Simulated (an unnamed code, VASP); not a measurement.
# Ca3AsCl3 (Pm-3m): VASP beside the unnamed code, part 2 of 2

Wanted: the spread between two codes on one cell, functional and k mesh. The cell is taken from a series of runs on this material, whose earlier steps may have relaxed, scaled, displaced or heated it; both programs get it as it stands.

VASP 6.6.1 and the unnamed code.

So far: The structure; VASP: relaxation of cell and atoms, r2SCAN.

### Step 3. The unnamed code: relaxation of cell and atoms, r2SCAN

Level of this step: the unnamed code beside VASP: Kohn-Sham DFT, plane waves, r2SCAN (unnamed code).

The unnamed code runs on its default PAW (the set named soft_2) files.

The same cell, functional, mesh and smearing now go to the unnamed code.

input.yaml reads:

```yaml
crystal:
  lattice:
    - [5.7561746, 0.0, 0.0]
    - [0.0, 5.7561746, 0.0]
    - [0.0, 0.0, 5.7561746]
  atoms:
    - { symbol: Ca, position: [0.5, 0.0, 0.0] }
    - { symbol: Ca, position: [0.0, 0.5, 0.0] }
    - { symbol: Ca, position: [0.0, 0.0, 0.5] }
    - { symbol: As, position: [0.0, 0.0, 0.0] }
    - { symbol: Cl, position: [0.5, 0.0, 0.5] }
    - { symbol: Cl, position: [0.5, 0.5, 0.0] }
    - { symbol: Cl, position: [0.0, 0.5, 0.5] }
basis:
  ecutwfc: 500
  xc_grid: 2
hamiltonian:
  xc: r2scan
kpoints:
  mp_grid: { grid: [5, 5, 5] }
scf:
  occupations: { method: fermi_dirac, width: 0.01 }
  max_iter: 150
output:
  forces: true
  stress: true
relax:
  f_tol: 0.01
  max_steps: 60
  cell: {}
checkpoint:
  write: "../r2scan.run"
  compress: false
  write_wavefunctions: false
  write_every: 100000
```

The run is started by

```sh
> dft run input.yaml --threads 1 --pin off --max-ram 2355MiB --backend cpu --events-out ev --progress --plain --runs-dir out
```

Numbers of over 12 decimals in the logs are rounded to 6 here.

What it wrote:

```text
Engine: dft, aarch64-unknown-linux-gnu
Pseudopotentials: kind: paw
Pseudopotential: Ca, paw, valence charge 10, recommended cutoff 500 eV (meta_gga), Ca.paw
Pseudopotential: As, paw, valence charge 15, recommended cutoff 500 eV (meta_gga), As.paw
Pseudopotential: Cl, paw, valence charge 7, recommended cutoff 500 eV (meta_gga), Cl.paw
Functional definition: r2SCAN
  parameter k0 = 0.174
  parameter k1 = 0.065
  parameter a1 = 4.9479
  exchange = r2scan_x(k0 = k0, k1 = k1, a1 = a1)
  correlation = r2scan_c
Crystal: 7 atoms, lattice volume = 190.722 Å³
Basis set: ecut = 500 eV, 4945 PW (Γ), exchange–correlation on 90×90×90 points (8 copies of the dense FFT grid, shifted against one another)
Bands: 40, of which v1, the nominal top of the filled ones, is band 33 counted from 1 (32 counted from 0)
Symmetry: 48 space group operations
Space group: Pm-3m (ITA 221), of the structure as read, at distance tolerance 5.8e-5 Å
k-points: 10 of 125
Non-local potential: Ca, projectors of the file, l = 0: 3, l = 1: 2, l = 2: 2
Non-local potential: As, projectors of the file, l = 0: 2, l = 1: 2, l = 2: 3, l = 3: 1
Non-local potential: Cl, projectors of the file, l = 0: 2, l = 1: 2, l = 2: 2
PAW form: soft (Blöchl's): semilocal exchange-correlation on the pseudo side does not see the compensation charge
PAW frozen core: Ca, regenerated for the run's functional (the file was generated under x = pbe(κ = 0.804, μ = 0.219515), c = pbe(β = 0.066725))
PAW frozen core: As, regenerated for the run's functional (the file was generated under x = pbe(κ = 0.804, μ = 0.219515), c = pbe(β = 0.066725))
PAW frozen core: Cl, regenerated for the run's functional (the file was generated under x = pbe(κ = 0.804, μ = 0.219515), c = pbe(β = 0.066725))
PAW one-centre angular grid: Ca, 302 points (default); XC on 160 Gauss nodes
PAW one-centre angular grid: As, 590 points (default); XC on 160 Gauss nodes
PAW one-centre angular grid: Cl, 302 points (default); XC on 160 Gauss nodes
Initial density: superposition of atomic densities (neutral atoms: chi_scale 0, normalization atom), corrected by the library's trained network
Initial wavefunctions: pseudopotential atomic-orbital guess
Functional: x = r2scan, c = r2scan; τ floored in thin density (d = 2e-4 eV/Å³)
SCF iter   1: F=—  HF=-13596.258586 eV  |F-HF|=—  |Δ(HF+E_count)|=         —  Δρ=5.53e-3  dr2=7.89e-2  dr2_τ=1.74e-2  ethr=1.77e-3  ⟨swp⟩=13.5  Hψ=2330  notcnv=0  defer=1
preconditioner: auto → Resta (q_TF=auto, 2.286 Å⁻¹)  ε∞=3.9  [insulator: Δε(μ)=2.356 eV  Ē_g=8.105 eV  σ=0.010 eV  W_gap=1.00  n_scr=32 (ndim 8)  ℏωp=13.7 eV  f_vac=0.068  D(μ)=0.00/eV (n_scr^D=0)  ε∞_Penn≈3.9]
SCF iter   2: F=—  HF=-13596.368642 eV  |F-HF|=—  |Δ(HF+E_count)|=   1.10e-1  Δρ=2.50e-3  dr2=1.34e-2  dr2_τ=3.66e-4  ethr=1.20e-4  ⟨swp⟩=3.4  Hψ=862  notcnv=0  defer=29
SCF iter   3: F=—  HF=-13596.365602 eV  |F-HF|=—  |Δ(HF+E_count)|=   3.04e-3  Δρ=8.04e-4  dr2=1.40e-3  dr2_τ=5.43e-5  ethr=2.04e-5  ⟨swp⟩=3.4  Hψ=758  notcnv=0  defer=29
SCF iter   4: F=—  HF=-13596.365488 eV  |F-HF|=—  |Δ(HF+E_count)|=   1.14e-4  Δρ=2.97e-4  dr2=1.93e-4  dr2_τ=1.26e-5  ethr=2.12e-6  ⟨swp⟩=2.4  Hψ=716  notcnv=0  defer=29
SCF iter   5: F=—  HF=-13596.365504 eV  |F-HF|=—  |Δ(HF+E_count)|=   1.65e-5  Δρ=4.88e-5  dr2=1.13e-5  dr2_τ=4.80e-7  ethr=2.93e-7  ⟨swp⟩=2.6  Hψ=622  notcnv=0  defer=29
SCF iter   6: F=—  HF=-13596.365427 eV  |F-HF|=—  |Δ(HF+E_count)|=   7.74e-5  Δρ=1.55e-5  dr2=1.20e-6  dr2_τ=5.29e-8  ethr=1.71e-8  ⟨swp⟩=2.0  Hψ=534  notcnv=0  defer=29
SCF iter   7: F=—  HF=-13596.365427 eV  |F-HF|=—  |Δ(HF+E_count)|=   4.22e-7  Δρ=5.61e-6  dr2=1.04e-7  dr2_τ=7.91e-9  ethr=1.81e-9  ⟨swp⟩=2.0  Hψ=501  notcnv=0  defer=29
SCF iter   8: F=-13596.365427 eV  HF=-13596.365427 eV  |F-HF|=6.75e-9  |Δ(HF+E_count)|=   1.00e-7  Δρ=1.24e-6  dr2=4.38e-9  dr2_τ=4.24e-10  ethr=1.52e-10  ⟨swp⟩=4.0  Hψ=1220  notcnv=0
SCF 1 converged in 8 iterations: F = -13596.365427 eV  dr2 = 4.38e-9
  greatest PAW one-centre occupation: 0.999 electrons in one spin orbital (limit 2), on the As atom at site 3 (counted from 0), in its partial waves of l = 2
relax step   1: F+E_penalty+E_count = -13596.36542746 eV  Δ(F+E_penalty+E_count) = +0.000e0 eV  max|allowed force component| = 5.037e-29 eV/Å  Δτ_max = 0.0000 Å  P = -0.254 GPa  Ω = 190.722 Å³  (8 SCF iters, dr2 threshold 1.00e-7 eV, accepted)
[...]
relax step   2: F+E_penalty+E_count = -13596.36645427 eV  Δ(F+E_penalty+E_count) = -1.027e-3 eV  max|allowed force component| = 7.904e-29 eV/Å  Δτ_max = 0.0000 Å  P = +0.072 GPa  Ω = 189.212 Å³  energy of the carried Pulay correction = +1.581e-4 eV  (7 SCF iters, dr2 threshold 1.61e-7 eV, accepted)
[...]
relax step   3: F+E_penalty+E_count = -13596.36649295 eV  Δ(F+E_penalty+E_count) = -3.868e-5 eV  max|allowed force component| = 4.405e-30 eV/Å  Δτ_max = 0.0000 Å  P = -0.001 GPa  Ω = 189.543 Å³  energy of the carried Pulay correction = +1.233e-4 eV  (6 SCF iters, dr2 threshold 1.29e-8 eV, accepted)
[...]
relax step   4: F+E_penalty+E_count = -13596.36637607 eV  Δ(F+E_penalty+E_count) = +1.169e-4 eV  max|allowed force component| = 2.394e-29 eV/Å  Δτ_max = 0.0000 Å  P = -0.001 GPa  Ω = 189.543 Å³  stress off target by 8.46e-4 GPa  SCF on the basis re-selected at this cell (its energy is not comparable with the rows above)  (5 SCF iters)
basis re-selected at this cell: Δ(F+E_penalty+E_count) = +1.169e-4 eV, ΔP = -0.000 GPa vs the last step (what re-selecting the basis moved, of the pressure what is left beyond the Pulay correction that the steps carried, after the strain that the cell walked since its last selection, with what the two solves' SCF thresholds leave and, on support functions, any second-order correction that the steps lacked; it is no m [...]
SCF converged after 5 iterations
Free energy (F): -13596.366376 eV
Harris-Foulkes:  -13596.366376 eV  (|F-HF|=1.09e-11)
Internal energy: -13596.366376 eV  (E = F + TS)
E sigma→0 (E₀):  -13596.366376 eV
Fermi energy:    6.489736 eV
--- Per-component energies (eV) ---
  E_band       = -834.528265
  E_kinetic    = 1421.897093
  E_local      = -5596.638714  (includes V_loc(G=0)·N_el)
  E_nonlocal   = -396.454178
  E_hartree    = 2350.049560
  E_xc         = -800.076706
  E_vxc        = -1074.404927  (∫ρ·V_xc dr)
  E_paw        = -6438.735676  (= ΣΔE_a)
  E_vpaw       = 50.191338  (= ΣTr[D̂ρ^β])
  E_aug_tail   = 0.000091  (compensation charges beyond the density's cutoff)
  E_vtau       = 60.781949  (kinetic-family band-sum trace: ∫τ·v_τ [+ j·A + Jᵃ·Aᵃ] dr)
  E_ewald      = -4133.879222
  E_core_change = -2.528624  (= ΣΔE_core)
  E_smearing   = -0.000000  (= −TS)
  E_closure    = -0.000000  (closes the sum)
  Σ components = -13596.366376   (vs F -13596.366376, Δ=0.00e0)
--- Forces (eV/Å), atoms counted from 1 ---
  atom   1  Ca    -0.00000000     0.00000000    -0.00000000
  atom   2  Ca    -0.00000000    -0.00000000    -0.00000000
  atom   3  Ca     0.00000000     0.00000000     0.00000000
  atom   4  As    -0.00000000     0.00000000     0.00000000
  atom   5  Cl    -0.00000000    -0.00000000    -0.00000000
  atom   6  Cl    -0.00000000     0.00000000    -0.00000000
  atom   7  Cl     0.00000000     0.00000000     0.00000000
  max |Σ_I F_I| component: 3.12e-29 eV/Å
--- Stress (GPa, compression-positive) ---
       -0.000846      -0.000000      -0.000000
       -0.000000      -0.000846       0.000000
       -0.000000       0.000000      -0.000846
  P = ⅓ Tr σ = -0.0008 GPa (-0.008 kbar)
--- Relaxed structure (3 steps of the walk, 3 accepted, 1 SCFs on fresh bases) ---
  F+E_penalty+E_count = -13596.36637607 eV   max|allowed force component| = 2.394e-29 eV/Å   (the final SCF, on the basis selected at the relaxed cell)
  cell:  # Å, volume = 189.5431 Å³
    - [5.744285, 0, 0]
    - [0, 5.744285, 0]
    - [0, 0, 5.744285]
  atoms:
    - { symbol: Ca, position: [0.5, 0, 0] }
    - { symbol: Ca, position: [0, 0.5, 0] }
    - { symbol: Ca, position: [0, 0, 0.5] }
    - { symbol: As, position: [0, 0, 0] }
    - { symbol: Cl, position: [0.5, 0, 0.5] }
    - { symbol: Cl, position: [0.5, 0.5, 0] }
    - { symbol: Cl, position: [0, 0.5, 0.5] }
```

Wall time 40 s (1 thread of Arm Neoverse V1, shared host).

### Step 4. Side by side

Known differences besides the potentials themselves: VASP keeps PBE cores, the unnamed code makes them for the functional; the data sets hold 66 valence electrons in the unnamed code (on its default PAW (the set named soft_2) files) and 56 in VASP; the cutoff is 500 eV in the unnamed code and 600 eV in VASP; the unnamed code adds a Pulay correction to the stress that steers its cell, VASP none; in our runs with r2SCAN, forces from VASP's data set Ca_sv part from the unnamed code's all-electron ones, so neither program is the reference here. Total energies have different zeros and are not compared.

Compared:

| quantity | unnamed code | VASP | difference |
| --- | --- | --- | --- |
| volume (Å³) | 189.54 | 190.42 | -0.46 % |
| edge a after relaxation, in the typed setting (Å) | 5.744 | 5.753 | -0.15 % |

### Step 5. What came out

| Quantity | Value |
| --- | --- |
| difference in volume (relaxation of cell and atoms, r2SCAN) | -0.46 % |

What this shows: The difference in volume is -0.46 % (relaxation of cell and atoms, r2SCAN), within the 1.2 % picked in this series as the mark of a large difference, as far as the stopping tolerances let one tell. The data sets hold unlike numbers of valence electrons (66 in the unnamed code and 56 in VASP), so part of the differences may come from the potentials. How closely two codes agree says nothing of how well the functional describes the real material.

[Lines on the potential files, build, host, timing and source positions are cut from VASP's logs without a mark.]

[Logs are printed without paths, hosts, clocks, repeated set-up lines and the standing remarks that a program may print on its own settings, such as how far it seeks lower states.]

[Hosts, paths, dates, database ids (printed as entryN), source tags and the programs' standing remarks are cut or masked in the printed files.]

[VASP runs that did not converge can be left out without a line of their own.]
